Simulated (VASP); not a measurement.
# YIn5Rh (P4/mmm) in VASP: a series of runs

YIn5Rh is run at these levels: PBEsol; tasks: single point.

Program: VASP 6.6.1. These are calculated values, not measurements. Logs are shortened: lines on timing, memory, paths and dates and some standing lists are left out, and cuts for length are marked.

**1. The cell of the first run**

It takes space group P4/mmm (No. 123, tetragonal). Conventional cell: a = 4.638 Å, b = 4.638 Å, c = 7.443 Å, α = 90.00°, β = 90.00°, γ = 90.00°. Within 4.2 Å of Y (site symmetry 4/mmm) lie 12 In at 3.23 to 3.28 Å and 2 Rh at 3.72 Å. In (site symmetry 2mm) has 2 Rh at 2.75 Å and 7 In at 2.96 to 3.28 Å and 2 Y at 3.23 Å within 3.6 Å. In (site symmetry 4/mmm) has 8 In at 3.23 Å and 4 Y at 3.28 Å within 4.2 Å. Within 3.8 Å of Rh (site symmetry 4/mmm) lie 8 In at 2.75 Å and 2 Y at 3.72 Å.

**2. Single point, PBEsol**

The input, INCAR:

```
PREC = Accurate ; ENCUT = 520
EDIFF = 1E-7 ; ISMEAR = -1
SIGMA = 0.1 ; LREAL = F
LASPH = T ; NELM = 100
ALGO = Normal ; ISIF = 2
LWAVE = F ; LCHARG = F
GGA = PS ; NBANDS = 54
```

The input, KPOINTS:

```
regular mesh
0
Gamma
  6 6 4
```

The input, POSCAR:

```
YIn5Rh
1.0
    4.6378200000      0.0000000000      0.0000000000
    0.0000000000      4.6378200000      0.0000000000
    0.0000000000      0.0000000000      7.4429300000
Y In Rh
1 5 1
Direct
    0.0000000000      0.0000000000      0.0000000000
    0.0000000000      0.5000000000      0.3014300000
    0.0000000000      0.5000000000      0.6985700000
    0.5000000000      0.0000000000      0.3014300000
    0.5000000000      0.0000000000      0.6985700000
    0.5000000000      0.5000000000      0.0000000000
    0.0000000000      0.0000000000      0.5000000000
```

Potentials or basis: VASP PAW PBE potentials, release 64 (Y_sv, In_d, Rh_pv).

Launch:

```bash
$ cat potpaw_PBE.64/Y_sv/POTCAR potpaw_PBE.64/In_d/POTCAR potpaw_PBE.64/Rh_pv/POTCAR > POTCAR
$ mpirun -np 1 vasp_std > vasp.out
```

OUTCAR:

```text
PREC = Accurate
   ENCUT = 520
   EDIFF = 1E-7
   ISMEAR = -1
   LREAL = F
   LASPH = T
   NELM = 100
   ISIF = 2
   GGA = PS

 ion  position               nearest neighbor table
   1  0.000  0.000  0.000-   2 3.23   3 3.23   4 3.23   5 3.23   2 3.23   3 3.23   4 3.23   5 3.23
                             6 3.28   6 3.28   6 3.28   6 3.28   7 3.72   7 3.72
   2  0.000  0.500  0.301-   7 2.75   7 2.75   3 2.96   1 3.23   1 3.23   6 3.23   6 3.23   4 3.28
                             4 3.28   4 3.28   4 3.28
   3  0.000  0.500  0.699-   7 2.75   7 2.75   2 2.96   1 3.23   1 3.23   6 3.23   6 3.23   5 3.28
                             5 3.28   5 3.28   5 3.28
   4  0.500  0.000  0.301-   7 2.75   7 2.75   5 2.96   1 3.23   6 3.23   1 3.23   6 3.23   2 3.28
                             2 3.28   2 3.28   2 3.28
   5  0.500  0.000  0.699-   7 2.75   7 2.75   4 2.96   1 3.23   6 3.23   1 3.23   6 3.23   3 3.28
                             3 3.28   3 3.28   3 3.28
   6  0.500  0.500  0.000-   2 3.23   3 3.23   4 3.23   5 3.23   4 3.23   5 3.23   2 3.23   3 3.23
                             1 3.28   1 3.28   1 3.28   1 3.28
   7  0.000  0.000  0.500-   2 2.75   3 2.75   4 2.75   5 2.75   2 2.75   3 2.75   4 2.75   5 2.75
                             1 3.72   1 3.72

  LATTYP: Found a simple tetragonal cell.
 ALAT       =     4.6378200000
 C/A-ratio  =     1.6048337365

  Lattice vectors:

 A1 = (   4.6378200000,   0.0000000000,   0.0000000000)
 A2 = (   0.0000000000,   4.6378200000,   0.0000000000)
 A3 = (   0.0000000000,   0.0000000000,   7.4429300000)

Analysis of symmetry for initial positions (statically):
=====================================================================
 Subroutine PRICEL returns:
 Original cell was already a primitive cell.

 Routine SETGRP: Setting up the symmetry group for a
 simple tetragonal supercell.

 Subroutine GETGRP returns: Found 16 space group operations
 (whereof 16 operations were pure point group operations)
 out of a pool of 16 trial point group operations.

The static configuration has the point symmetry D_4h.

Analysis of symmetry for dynamics (positions and initial velocities):
=====================================================================
 Subroutine PRICEL returns:
 Original cell was already a primitive cell.

 Routine SETGRP: Setting up the symmetry group for a
 simple tetragonal supercell.

 Subroutine GETGRP returns: Found 16 space group operations
 (whereof 16 operations were pure point group operations)
 out of a pool of 16 trial point group operations.

The dynamic configuration has the point symmetry D_4h.

 Subroutine INISYM returns: Found 16 space group operations
 (whereof 16 operations are pure point group operations),
 and found     1 'primitive' translations

----------------------------------------------------------------------------------------

                                     Primitive cell

  volume of cell :     160.0928

  direct lattice vectors                    reciprocal lattice vectors
     4.637820000  0.000000000  0.000000000     0.215618545  0.000000000  0.000000000
     0.000000000  4.637820000  0.000000000     0.000000000  0.215618545  0.000000000
     0.000000000  0.000000000  7.442930000     0.000000000  0.000000000  0.134355691

  length of vectors
     4.637820000  4.637820000  7.442930000     0.215618545  0.215618545  0.134355691

  position of ions in fractional coordinates (direct lattice)
     0.000000000  0.000000000  0.000000000
     0.000000000  0.500000000  0.301430000
     0.000000000  0.500000000  0.698570000
     0.500000000  0.000000000  0.301430000
     0.500000000  0.000000000  0.698570000
     0.500000000  0.500000000  0.000000000
     0.000000000  0.000000000  0.500000000

  ion indices of the primitive-cell ions
   primitive index   ion index
                 1           1
                 2           2
                 3           3
                 4           4
                 5           5
                 6           6
                 7           7

----------------------------------------------------------------------------------------

 KPOINTS: regular mesh

Automatic generation of k-mesh.
 Grid dimensions read from file:
 generate k-points for:    6    6    4

 Generating k-lattice:

  Cartesian coordinates                     Fractional coordinates (reciprocal lattice)
     0.035936424  0.000000000  0.000000000     0.166666667  0.000000000  0.000000000
     0.000000000  0.035936424  0.000000000     0.000000000  0.166666667  0.000000000
     0.000000000  0.000000000  0.033588923     0.000000000  0.000000000  0.250000000

  Length of vectors
     0.035936424  0.035936424  0.033588923

  Shift w.r.t. Gamma in fractional coordinates (k-lattice)
     0.000000000  0.000000000  0.000000000

 Subroutine IBZKPT returns following result:
 ===========================================

 Found     30 irreducible k-points:

 Following reciprocal coordinates:
            Coordinates               Weight
  0.000000  0.000000  0.000000      1.000000
  0.166667  0.000000  0.000000      4.000000
  0.333333  0.000000  0.000000      4.000000
  0.500000  0.000000  0.000000      2.000000
  0.166667  0.166667  0.000000      4.000000
  0.333333  0.166667  0.000000      8.000000
[... 16 lines left out ...]
  0.333333  0.000000  0.500000      4.000000
  0.500000  0.000000  0.500000      2.000000
 [... further k-points ...]
   k-points           NKPTS =     30   k-points in BZ     NKDIM =     30   number of bands    NBANDS=     54
   number of dos      NEDOS =    301   number of ions     NIONS =      7
   total plane-waves  NPLWV =  72576
   dimension x,y,z NGX =    36 NGY =   36 NGZ =   56
   dimension x,y,z NGXF=    72 NGYF=   72 NGZF=  112
   ions per type =               1   5   1
   NGX,Y,Z   is equivalent  to a cutoff of  12.90, 12.90, 12.51 a.u.
   NGXF,Y,Z  is equivalent  to a cutoff of  25.81, 25.81, 25.02 a.u.
 SYSTEM =  unknown system
   PREC   = accura    normal or accurate (medium, high low for compatibility)
   ISTART =      0    job   : 0-new  1-cont  2-samecut
   ICHARG =      2    charge: 1-file 2-atom 10-const
   ISPIN  =      1    spin polarized calculation?
   LNONCOLLINEAR =      F non collinear calculations
   LSORBIT =      F    spin-orbit coupling
   LASPH  =      T    aspherical Exc in radial PAW
   ENCUT  =  520.0 eV  38.22 Ry    6.18 a.u.   8.62  8.62 13.84*2*pi/ulx,y,z
   NELM   =    100;   NELMIN=  2; NELMDL= -5     # of ELM steps
   EDIFF  = 0.1E-06   stopping-criterion for ELM
   LREAL  =      F    real-space projection
   EDIFFG = 0.1E-05   stopping-criterion for IOM
   NSW    =      0    number of steps for IOM
   IBRION =     -1    ionic relax: 0-MD 1-quasi-New 2-CG
   NFREE  =      0    steps in history (QN), initial steepest desc. (CG)
   ISIF   =      2    stress and relaxation
   ISYM   =      2    0-nonsym 1-usesym 2-fastsym
   POTIM  = 0.5000    time-step for ionic-motion
   TEBEG  =    0.0;   TEEND  =   0.0 temperature during run
   PSTRESS=    0.0 pullay stress
   NELECT =      91.0000    total number of electrons
   NUPDOWN=      -1.0000    fix difference up-down
   EMIN   =  10.00;   EMAX   =-10.00  energy-range for DOS
   EFERMI =   0.00;   METHOD = LEGACY
   ISMEAR =    -1;   SIGMA  =   0.10  broadening in eV -4-tet -1-fermi 0-gaus
   EFERMI_NEDOS =   21; number of points for ismear=-14 and -15
   IALGO  =     38    algorithm
   IMIX   =      4    mixing-type and parameters
     AMIX     =   0.40;   BMIX     =  1.00
     AMIX_MAG =   1.60;   BMIX_MAG =  1.00
  volume/ion in A,a.u.               =      22.87       154.34
  Fermi-wavevector in a.u.,A,eV,Ry     =   1.356120  2.562695 25.021943  1.839061
  Thomas-Fermi vector in A             =   2.483150
   LORBIT       =      0    0 simple, 1 ext, 2 COOP (PROOUT), +10 PAW based schemes
   GGA     = PS    functional components
   LHFCALC =     F    Hartree Fock is set to
   AEXX    =    0.0000 exact exchange contribution
   IVDW    =     0    specifies the selected vdW correction
   LEPSILON=     F    determine dielectric tensor
   LRPA    =     F    only Hartree local field effects (RPA)
 non-spin polarized calculation
  energy-cutoff  :      520.00
  volume of cell :      160.09
 maximum number of plane-waves:      4364
 NGX is ok and might be reduce to    36
   NGX = 17   NGY = 17   NGZ = 27

 number of electron      90.9999966 magnetization

 Free energy of the ion-electron system (eV)
  ---------------------------------------------------
  ext. energy  EPLUGINS =         0.00000000
  ---------------------------------------------------
  free energy    TOTEN  =       -33.17441697 eV

  energy without entropy =      -33.08943707  energy(sigma->0) =      -33.13192702

 E-fermi :   7.9354     XC(G=0): -10.9982

 val. band max:        7.9218475101   @ k =   0.1667   0.0000   0.2500
 cond. band min:       7.9938765325   @ k =   0.5000   0.1667   0.2500
 fundamental gap:      0.0720290224
 Fermi energy:         7.9354301618

 k-point     1 :       0.0000    0.0000    0.0000
  band No.  band energies     occupation
      1     -38.1052      2.00000
      2     -38.1052      2.00000
      3     -38.0650      2.00000
      4     -34.8443      2.00000
      5     -14.9118      2.00000
      6     -14.9060      2.00000
[... 46 lines left out ...]
     53      10.9878      0.00000
     54      11.6761      0.00000

 k-point     2 :       0.1667    0.0000    0.0000
  band No.  band energies     occupation
      1     -38.1054      2.00000
      2     -38.1052      2.00000
      3     -38.0649      2.00000
      4     -34.8441      2.00000
      5     -14.9141      2.00000
      6     -14.9112      2.00000
[... 46 lines left out ...]
     53      11.3333      0.00000
     54      11.5230      0.00000

 k-point     3 :       0.3333    0.0000    0.0000
  band No.  band energies     occupation
      1     -38.1056      2.00000
      2     -38.1052      2.00000
      3     -38.0648      2.00000
      4     -34.8437      2.00000
      5     -14.9302      2.00000
      6     -14.9100      2.00000
[... 46 lines left out ...]
     53      11.0012      0.00000
     54      11.7091      0.00000
[... 1084 lines left out ...]
 k-point    23 :       0.3333    0.0000    0.5000
  band No.  band energies     occupation
      1     -38.1056      2.00000
      2     -38.1052      2.00000
      3     -38.0648      2.00000
      4     -34.8437      2.00000
      5     -14.9302      2.00000
      6     -14.9106      2.00000
[... 46 lines left out ...]
     53      10.7824      0.00000
     54      11.4615      0.00000

 k-point    24 :       0.5000    0.0000    0.5000
  band No.  band energies     occupation
      1     -38.1058      2.00000
      2     -38.1052      2.00000
      3     -38.0647      2.00000
      4     -34.8435      2.00000
      5     -14.9382      2.00000
      6     -14.9099      2.00000
[... 46 lines left out ...]
     53      11.2781      0.00000
     54      11.4230      0.00000

 [... further k-points ...]

------------------------ aborting loop because EDIFF is reached ----------------------------------------

  FORCE on cell =-STRESS in cart. coord.  units (eV):
  Direction    XX          YY          ZZ          XY          YZ          ZX
  --------------------------------------------------------------------------------------
  -------------------------------------------------------------------------------------
  Total       -2.0352560     -2.0352560     -2.0481647      0.0000000     -0.0000000      0.0000000
  in kB      -20.3684469    -20.3684469    -20.4976343      0.0000000     -0.0000000      0.0000000
  external PRESSURE =     -20.4115093 kB  Pullay stress =       0.0000000 kB

 VOLUME and BASIS-vectors are now :
 -----------------------------------------------------------------------------
  energy-cutoff  :      520.00
  volume of cell :      160.09
      direct lattice vectors                 reciprocal lattice vectors
     4.637820000  0.000000000  0.000000000     0.215618545  0.000000000  0.000000000
     0.000000000  4.637820000  0.000000000     0.000000000  0.215618545  0.000000000
     0.000000000  0.000000000  7.442930000     0.000000000  0.000000000  0.134355691

 POSITION                                       TOTAL-FORCE (eV/Angst)
 -----------------------------------------------------------------------------------
      0.00000      0.00000      0.00000        -0.000000      0.000000      0.000000
      0.00000      2.31891      2.24352        -0.000000     -0.000000     -0.022308
      0.00000      2.31891      5.19941         0.000000      0.000000      0.022308
      2.31891      0.00000      2.24352        -0.000000      0.000000     -0.022308
      2.31891      0.00000      5.19941         0.000000      0.000000      0.022308
      2.31891      2.31891      0.00000        -0.000000      0.000000      0.000000
      0.00000      0.00000      3.72146        -0.000000      0.000000      0.000000
 -----------------------------------------------------------------------------------
    total drift:                                0.000000      0.000000      0.000000

  FREE ENERGIE OF THE ION-ELECTRON SYSTEM (eV)
  ---------------------------------------------------
  free  energy   TOTEN  =       -33.1744169742 eV

  energy  without entropy=      -33.0894370676  energy(sigma->0) =      -33.13192702
```

Run time: 2 min. Hardware: 1 thread of Intel Xeon 6975P-C (Granite Rapids), shared host; peak memory 0.4 GiB.

What came out:

| Item | Value |
| --- | --- |
| Free energy | -33.1744 eV |
| Pressure | -2.0 GPa |
| Largest force | 0.022 eV/Å |
| Band gap on the k mesh | zero (an odd number of electrons rules out a gap without spin polarisation) |

Forces in eV/Å, atoms in the order of the input:
```
Y    0.000  0.000  0.000
In   0.000  0.000 -0.022
In   0.000  0.000  0.022
In   0.000  0.000 -0.022
In   0.000  0.000  0.022
In   0.000  0.000  0.000
Rh   0.000  0.000  0.000
```

Caveat: the PAW data sets were made with another functional, which shifts forces and pressure a little; spin-orbit coupling is left out, which moves the levels of the heavy elements.

(Part 1 of 2 ends here.)
